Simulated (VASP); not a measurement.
**CaF2 (Fluorite): input slips in a relaxation and what they do**

Some relaxations of CaF2 (Fluorite) get a fault in the input on purpose. Which of them show, and how? The starting structure is a measured crystal structure from the Crystallography Open Database.

Main program and level: VASP 6.6.1; Kohn-Sham DFT with plane waves and PAW; PBEsol.

### 1. The structure

The structure is cubic, space group Fm-3m (No. 225). Conventional cell: a = 5.462 Å, b = 5.462 Å, c = 5.462 Å, α = 90.00°, β = 90.00°, γ = 90.00°. Nearest to Ca lie 8 F at 2.37 Å. Nearest to F lie 4 Ca at 2.37 Å. Farther neighbours and most contacts between anions are not listed.

### 2. Reference relaxation

The input, INCAR:

```
SYSTEM = CaF2
PREC = Accurate
ENCUT = 520
EDIFF = 1E-06
NELM = 100
ISMEAR = 0
SIGMA = 0.03
LREAL = .FALSE.
ALGO = Normal
GGA = PS
NBANDS = 18
LORBIT = 11
LWAVE = .FALSE.
LCHARG = .FALSE.
KPAR = 2
IBRION = 2
NSW = 50
ISIF = 3
EDIFFG = -0.01
```

The input, POSCAR:

```
CaF2
1.0
    0.0000000000      2.7310000000      2.7310000000
    2.7310000000      0.0000000000      2.7310000000
    2.7310000000      2.7310000000      0.0000000000
Ca F
1 2
Direct
    0.0000000000      0.0000000000      0.0000000000
    0.7500000000      0.7500000000      0.7500000000
    0.2500000000      0.2500000000      0.2500000000
```

The input, KPOINTS:

```
Automatic mesh
0
Gamma
8 8 8
0 0 0
```

Potentials, in the order of the species: Ca_sv and F (PBE family, release 64).

Launch:

```
mpirun -np 2 vasp_std
```

Log:

```text
[banner, memory and clock lines left out]
running    2 mpi-ranks, on    1 nodes
 distrk:  each k-point on    1 cores,    2 groups
 distr:  one band on    1 cores,    1 groups

 POSCAR found type information on POSCAR CaF
 POSCAR found :  2 types and       3 ions
|                                                                             |
|               ----> ADVICE to this user running VASP <----                  |
|                                                                             |
|     You enforced a specific xc type in the INCAR file but a different       |
|     [... a line on the potential file left out ...]
|     I HOPE YOU KNOW WHAT YOU ARE DOING!                                     |
|                                                                             |

 LDA part: xc-table for (Slater+PW92), standard interpolation
 POSCAR, INCAR and KPOINTS ok, starting setup
 FFT: planning ... GRIDC
 FFT: planning ... GRID_SOFT
 FFT: planning ... GRID
 WAVECAR not read
 entering main loop
       N       E                     dE             d eps       ncg     rms          rms(c)
DAV:   1     0.217005216166E+03    0.21701E+03   -0.13726E+04  1044   0.135E+03
DAV:   2    -0.784293710417E+01   -0.22485E+03   -0.21930E+03  1282   0.359E+02
DAV:   3    -0.186190299504E+02   -0.10776E+02   -0.10733E+02  1158   0.843E+01
DAV:   4    -0.189804703181E+02   -0.36144E+00   -0.36119E+00  1690   0.123E+01
DAV:   5    -0.189839299002E+02   -0.34596E-02   -0.34594E-02  1186   0.127E+00    0.739E+00
DAV:   6    -0.178962329019E+02    0.10877E+01   -0.48915E+00  1092   0.154E+01    0.306E+00
DAV:   7    -0.178847560046E+02    0.11477E-01   -0.13346E-01  1250   0.345E+00    0.166E+00
DAV:   8    -0.178942192240E+02   -0.94632E-02   -0.32326E-02  1296   0.203E+00    0.177E-01
DAV:   9    -0.178974588510E+02   -0.32396E-02   -0.75464E-03  1324   0.603E-01    0.140E-01
DAV:  10    -0.178981279553E+02   -0.66910E-03   -0.15033E-03  1120   0.323E-01    0.163E-02
DAV:  11    -0.178981366763E+02   -0.87210E-05   -0.45447E-05  1444   0.570E-02    0.666E-03
DAV:  12    -0.178981432218E+02   -0.65455E-05   -0.13909E-05  1188   0.255E-02    0.409E-03
DAV:  13    -0.178981429655E+02    0.25632E-06   -0.23030E-06  1182   0.117E-02
   1 F= -.17898143E+02 E0= -.17898143E+02  d E =-.178981E+02
 curvature:   0.00 expect dE= 0.000E+00 dE for cont linesearch  0.000E+00
 trial: gam= 0.00000 g(F)=  0.360E-47 g(S)=  0.796E-02 ort = 0.000E+00 (trialstep = 0.100E+01)
 search vector abs. value=  0.796E-02
 bond charge predicted
       N       E                     dE             d eps       ncg     rms          rms(c)
DAV:   1    -0.179890093904E+02   -0.90866E-01   -0.19296E+00  1204   0.131E+01    0.227E+00
DAV:   2    -0.179105529489E+02    0.78456E-01   -0.34709E-01  1104   0.455E+00    0.581E-01
DAV:   3    -0.179029012886E+02    0.76517E-02   -0.14916E-02  1502   0.141E+00    0.241E-01
DAV:   4    -0.179018539927E+02    0.10473E-02   -0.79616E-03  1600   0.659E-01    0.829E-02
DAV:   5    -0.179018737391E+02   -0.19746E-04   -0.11270E-04  1164   0.100E-01    0.808E-02
DAV:   6    -0.179020964166E+02   -0.22268E-03   -0.28225E-04  1756   0.929E-02    0.412E-02
DAV:   7    -0.179021216469E+02   -0.25230E-04   -0.53587E-05  1400   0.832E-02    0.166E-02
DAV:   8    -0.179021220432E+02   -0.39636E-06   -0.85764E-06  1412   0.277E-02
   2 F= -.17902122E+02 E0= -.17902122E+02  d E =-.397908E-02
 trial-energy change:   -0.003979  1 .order   -0.003732   -0.007959    0.000494
 step:   0.9499(harm=  0.9415)  dis= 0.00000  next Energy=   -17.902134 (dE=-0.399E-02)
 reached required accuracy - stopping structural energy minimisation
```

Wall time 35 s (2 MPI ranks of AMD EPYC 7R43, shared host); peak memory 0.29 GiB; 67 s of CPU time.

Lines that name or quote the potential files are left out of all logs, and their timing lines are given in words.

Parts of OUTCAR (step 2):

```text
ion  position               nearest neighbor table
   1  0.000  0.000  0.000-   2 2.37   2 2.37   2 2.37   2 2.37   3 2.37   3 2.37   3 2.37   3 2.37

  LATTYP: Found a face centered cubic cell.
 ALAT       =     5.4620000000

 Subroutine GETGRP returns: Found 48 space group operations
 (whereof 48 operations were pure point group operations)

The static configuration has the point symmetry O_h .

 Found     29 irreducible k-points:

   k-points           NKPTS =     29   k-points in BZ     NKDIM =     29   number of bands    NBANDS=     18

   dimension x,y,z NGX =    30 NGY =   30 NGZ =   30
   dimension x,y,z NGXF=    60 NGYF=   60 NGZF=   60

   ENCUT  =  520.0 eV  38.22 Ry    6.18 a.u.   7.18  7.18  7.18*2*pi/ulx,y,z

   NELECT =      24.0000    total number of electrons

 k-points in reciprocal lattice and weights: Automatic mesh
   0.00000000  0.00000000  0.00000000       0.002
   0.12500000  0.00000000  0.00000000       0.016
   0.25000000  0.00000000  0.00000000       0.016
   0.37500000  0.00000000  0.00000000       0.016
   0.50000000  0.00000000  0.00000000       0.008
   0.12500000  0.12500000  0.00000000       0.012
   0.25000000  0.12500000  0.00000000       0.047
   0.37500000  0.12500000  0.00000000       0.047
   0.50000000  0.12500000  0.00000000       0.047
[...]
-0.37500000  0.50000000  0.12500000       0.023
  -0.25000000  0.50000000  0.25000000       0.012

 average (electrostatic) potential at core
       1 -45.4434       2 -76.6859       3 -76.6859

 E-fermi :  -0.7217

 k-point     1 :       0.0000    0.0000    0.0000
  band No.  band energies     occupation
    ...
      8      -3.1860      2.00000
      9      -3.1860      2.00000
     10      -1.2390      2.00000
     11      -1.2390      2.00000
     12      -1.2390      2.00000
     13       6.2284      0.00000
     14       8.2154      0.00000
     15       8.2154      0.00000
     16      10.4015      0.00000
     17      10.4015      0.00000
    ...

 k-point     2 :       0.1250    0.0000    0.0000
  band No.  band energies     occupation
    ...
      8      -3.1121      2.00000
      9      -3.0494      2.00000
     10      -1.4293      2.00000
     11      -1.3138      2.00000
     12      -1.3138      2.00000
     13       6.6361      0.00000
     14       8.2514      0.00000
     15       8.2514      0.00000
     16      10.2439      0.00000
     17      10.3584      0.00000
    ...

 k-point     3 :       0.2500    0.0000    0.0000
  band No.  band energies     occupation
    ...
      8      -2.9187      2.00000
      9      -2.7262      2.00000
     10      -1.8264      2.00000
     11      -1.5033      2.00000
     12      -1.5033      2.00000
     13       7.5544      0.00000
     14       8.3366      0.00000
     15       8.3366      0.00000
     16       9.9865      0.00000
     17      10.2546      0.00000
    ...

  Total        0.0252295      0.0252295      0.0252295     -0.0000000      0.0000000     -0.0000000
  in kB        1.0119568      1.0119568      1.0119568     -0.0000000      0.0000000     -0.0000000
  external PRESSURE =       1.0119568 kB  Pullay stress =       0.0000000 kB

  energy-cutoff  :      520.00
  volume of cell :       39.94
      direct lattice vectors                 reciprocal lattice vectors
    -0.000000000  2.713161958  2.713161958    -0.184286824  0.184286824  0.184286824
     2.713161958 -0.000000000  2.713161958     0.184286824 -0.184286824  0.184286824
     2.713161958  2.713161958  0.000000000     0.184286824  0.184286824 -0.184286824

 POSITION                                       TOTAL-FORCE (eV/Angst)
 -----------------------------------------------------------------------------------
     -0.00000      2.71316      2.71316        -0.000000     -0.000000     -0.000000
      4.06974      4.06974      4.06974         0.000000      0.000000      0.000000
      1.35658      1.35658      1.35658        -0.000000     -0.000000     -0.000000
 -----------------------------------------------------------------------------------
    total drift:                                0.000000      0.000000      0.000000

  FREE ENERGIE OF THE ION-ELECTRON SYSTEM (eV)
  ---------------------------------------------------
  free  energy   TOTEN  =       -17.9021220432 eV

  energy  without entropy=      -17.9021220432  energy(sigma->0) =      -17.90212204

 reached required accuracy - stopping structural energy minimisation

 total charge
# of ion       s       p       d       tot
------------------------------------------
    1        2.023   5.870   0.229   8.122
    2        1.730   4.378   0.000   6.109
    3        1.730   4.378   0.000   6.109
--------------------------------------------------
tot          5.483  14.627   0.229  20.339

[... 3 further parts left out ...]
```

CONTCAR:

```
CaF2
   1.00000000000000
    -0.0000000000000000    2.7131619580593012    2.7131619580593012
     2.7131619580593012   -0.0000000000000000    2.7131619580593012
     2.7131619580593012    2.7131619580593012    0.0000000000000000
  Ca              F
     1     2
Direct
     1.0000000000000000    0.0000000000000000    0.0000000000000000
     0.7500000000000000    0.7500000000000000    0.7500000000000000
     0.2500000000000000    0.2500000000000000    0.2500000000000000
```

The PAW data sets were made with PBE, which is usual practice but a small mismatch for other functionals. The run keeps the 48 symmetry operations of its start, so it cannot find a distortion of lower symmetry.

The reference relaxation ends at 13.315 Å³ an atom.

### 3. Relaxation with a k mesh far too coarse

A slip made on purpose: a k mesh far too coarse. Against step 2 the input has a 2×2×2 mesh (also changed: NELM, NCORE and KPAR).

Edit INCAR of step 2 so:

```diff
@@ -4,3 +4,3 @@
 EDIFF = 1E-06
-NELM = 100
+NELM = 60
 ISMEAR = 0
@@ -14,3 +14,3 @@
 LCHARG = .FALSE.
-KPAR = 2
+NCORE = 2
 IBRION = 2
```

POSCAR is that of step 2.

The input, KPOINTS:

```
Automatic mesh
0
Gamma
2 2 2
0 0 0
```

Launch:

```
mpirun -np 2 vasp_std
```

Log:

```text
[banner, memory and clock lines left out]
running    2 mpi-ranks, on    1 nodes
[...]
[... a notice as in an earlier step ...]

 LDA part: xc-table for (Slater+PW92), standard interpolation
 POSCAR, INCAR and KPOINTS ok, starting setup
[...]
entering main loop
       N       E                     dE             d eps       ncg     rms          rms(c)
DAV:   1     0.216401068400E+03    0.21640E+03   -0.13686E+04   108   0.134E+03
DAV:   2    -0.732288151080E+01   -0.22372E+03   -0.21085E+03   138   0.348E+02
DAV:   3    -0.186277012588E+02   -0.11305E+02   -0.11260E+02   116   0.861E+01
DAV:   4    -0.189613255900E+02   -0.33362E+00   -0.33354E+00   176   0.115E+01
[...]
DAV:  11    -0.178579784491E+02   -0.10517E-04   -0.69854E-05   156   0.587E-02    0.107E-02
DAV:  12    -0.178579855632E+02   -0.71141E-05   -0.16510E-05   142   0.283E-02    0.393E-03
DAV:  13    -0.178579853811E+02    0.18209E-06   -0.17734E-06   108   0.102E-02
   1 F= -.17857985E+02 E0= -.17857985E+02  d E =-.178580E+02
[...]
N       E                     dE             d eps       ncg     rms          rms(c)
DAV:   1    -0.179067264005E+02   -0.48741E-01   -0.10356E+00   116   0.964E+00    0.166E+00
DAV:   2    -0.178646712463E+02    0.42055E-01   -0.18932E-01   108   0.330E+00    0.415E-01
DAV:   3    -0.178606195969E+02    0.40516E-02   -0.66534E-03   156   0.963E-01    0.187E-01
DAV:   4    -0.178599534703E+02    0.66613E-03   -0.48392E-03   164   0.507E-01    0.635E-02
DAV:   5    -0.178599740676E+02   -0.20597E-04   -0.69199E-05   124   0.797E-02    0.524E-02
DAV:   6    -0.178600817745E+02   -0.10771E-03   -0.17132E-04   172   0.947E-02    0.775E-03
DAV:   7    -0.178600799750E+02    0.17995E-05   -0.24160E-06   144   0.125E-02    0.481E-03
DAV:   8    -0.178600816859E+02   -0.17109E-05   -0.63694E-07    90   0.101E-02    0.183E-03
DAV:   9    -0.178600814160E+02    0.26984E-06   -0.11833E-07    54   0.342E-03
   2 F= -.17860081E+02 E0= -.17860081E+02  d E =-.209603E-02
 trial-energy change:   -0.002096  1 .order   -0.002040   -0.004305    0.000226
 step:   0.9535(harm=  0.9502)  dis= 0.00000  next Energy=   -17.860087 (dE=-0.210E-02)
 reached required accuracy - stopping structural energy minimisation
```

Wall time 7.6 s (2 MPI ranks); peak memory 0.22 GiB.

From OUTCAR (step 3):

```text
  Total        0.0156536      0.0156536      0.0156536      0.0000000     -0.0000000      0.0000000
  in kB        0.6246018      0.6246018      0.6246018      0.0000000     -0.0000000      0.0000000
  external PRESSURE =       0.6246018 kB  Pullay stress =       0.0000000 kB

 POSITION                                       TOTAL-FORCE (eV/Angst)
 -----------------------------------------------------------------------------------
      2.71788      0.00000      2.71788         0.000000     -0.000000     -0.000000
      4.07682      4.07682      4.07682        -0.000000      0.000000     -0.000000
      1.35894      1.35894      1.35894         0.000000     -0.000000      0.000000
 -----------------------------------------------------------------------------------
    total drift:                                0.000000     -0.000000      0.000000

  FREE ENERGIE OF THE ION-ELECTRON SYSTEM (eV)
  ---------------------------------------------------
  free  energy   TOTEN  =       -17.8600814160 eV

  energy  without entropy=      -17.8600814160  energy(sigma->0) =      -17.86008142

[... 1 part as in an earlier step ...]

[... 3 further parts left out ...]
[key lines of the parts left out:]
E-fermi :  -0.7172
```

With a k mesh far too coarse the cell ends at 13.384 Å³ an atom, +0.52 % from the reference.

### 4. Relaxation with a smearing far too wide

A slip made on purpose: a smearing far too wide. Against step 2 the input has SIGMA = 2 (also changed: NELM).

Edit INCAR of step 3 so:

```diff
@@ -6,3 +6,3 @@
 ISMEAR = 0
-SIGMA = 0.03
+SIGMA = 2
 LREAL = .FALSE.
@@ -14,3 +14,3 @@
 LCHARG = .FALSE.
-NCORE = 2
+KPAR = 2
 IBRION = 2
```

POSCAR is that of step 3.

The input, KPOINTS:

```
Automatic mesh
0
Gamma
8 8 8
0 0 0
```

Launch:

```
mpirun -np 2 vasp_std
```

Log:

```text
[banner, memory and clock lines left out]
running    2 mpi-ranks, on    1 nodes
[...]
[... a notice as in an earlier step ...]

 LDA part: xc-table for (Slater+PW92), standard interpolation
 POSCAR, INCAR and KPOINTS ok, starting setup
[...]
entering main loop
       N       E                     dE             d eps       ncg     rms          rms(c)
DAV:   1     0.216257385262E+03    0.21626E+03   -0.13726E+04  1044   0.135E+03
DAV:   2    -0.784339699056E+01   -0.22410E+03   -0.21742E+03  1282   0.359E+02
DAV:   3    -0.186193108383E+02   -0.10776E+02   -0.10732E+02  1158   0.843E+01
DAV:   4    -0.189807696566E+02   -0.36146E+00   -0.36120E+00  1690   0.123E+01
[...]
DAV:  11    -0.179006082754E+02   -0.90317E-05   -0.43619E-05  1434   0.561E-02    0.676E-03
DAV:  12    -0.179006149021E+02   -0.66267E-05   -0.13908E-05  1206   0.258E-02    0.407E-03
DAV:  13    -0.179006146564E+02    0.24574E-06   -0.23969E-06  1180   0.119E-02
   1 F= -.17900615E+02 E0= -.17885598E+02  d E =-.179006E+02
[...]
N       E                     dE             d eps       ncg     rms          rms(c)
DAV:   1    -0.179849445721E+02   -0.84330E-01   -0.17901E+00  1204   0.126E+01    0.218E+00
DAV:   2    -0.179122106971E+02    0.72734E-01   -0.32214E-01  1108   0.439E+00    0.560E-01
DAV:   3    -0.179050657003E+02    0.71450E-02   -0.13909E-02  1498   0.136E+00    0.233E-01
DAV:   4    -0.179040890875E+02    0.97661E-03   -0.74248E-03  1600   0.636E-01    0.801E-02
DAV:   5    -0.179041084249E+02   -0.19337E-04   -0.10682E-04  1164   0.973E-02    0.779E-02
DAV:   6    -0.179043256365E+02   -0.21721E-03   -0.30150E-04  1756   0.966E-02    0.364E-02
DAV:   7    -0.179043390139E+02   -0.13377E-04   -0.38489E-05  1276   0.729E-02    0.140E-02
DAV:   8    -0.179043397704E+02   -0.75647E-06   -0.76796E-06  1482   0.258E-02
   2 F= -.17904340E+02 E0= -.17890682E+02  d E =-.372511E-02
 trial-energy change:   -0.003725  1 .order   -0.003538   -0.007380    0.000304
 step:   0.9653(harm=  0.9604)  dis= 0.00000  next Energy=   -17.904345 (dE=-0.373E-02)
 reached required accuracy - stopping structural energy minimisation
```

Run time: 43 s. Hardware: 2 MPI ranks; peak memory 0.3 GiB; 84 s of CPU time.

From OUTCAR (step 4):

```text
  Total        0.0161270      0.0161270      0.0161270     -0.0000000     -0.0000000      0.0000000
  in kB        0.6463809      0.6463809      0.6463809     -0.0000000     -0.0000000      0.0000000
  external PRESSURE =       0.6463809 kB  Pullay stress =       0.0000000 kB

 POSITION                                       TOTAL-FORCE (eV/Angst)
 -----------------------------------------------------------------------------------
      5.42765      2.71382      2.71382         0.000000      0.000000      0.000000
      4.07073      4.07073      4.07073        -0.000000     -0.000000     -0.000000
      1.35691      1.35691      1.35691         0.000000      0.000000     -0.000000
 -----------------------------------------------------------------------------------
    total drift:                                0.000000     -0.000000      0.000000

  FREE ENERGIE OF THE ION-ELECTRON SYSTEM (eV)
  ---------------------------------------------------
  free  energy   TOTEN  =       -17.9043397704 eV

  energy  without entropy=      -17.8770232529  energy(sigma->0) =      -17.89068151

[... 2 parts as in an earlier step ...]

[... 2 further parts left out ...]
[key lines of the parts left out:]
E-fermi :   3.2127
```

With a smearing far too wide the cell ends at 13.325 Å³ an atom, +0.07 % from the reference.

(Continued in part 2 of 2.)

[Lines on the potential files, build, host, timing and source positions are cut from VASP's logs without a mark.]

[Logs are printed without paths, hosts, clocks, repeated set-up lines and the standing remarks that a program may print on its own settings, such as how far it seeks lower states.]

[Hosts, paths, dates, database ids (printed as entryN), source tags and the programs' standing remarks are cut or masked in the printed files.]
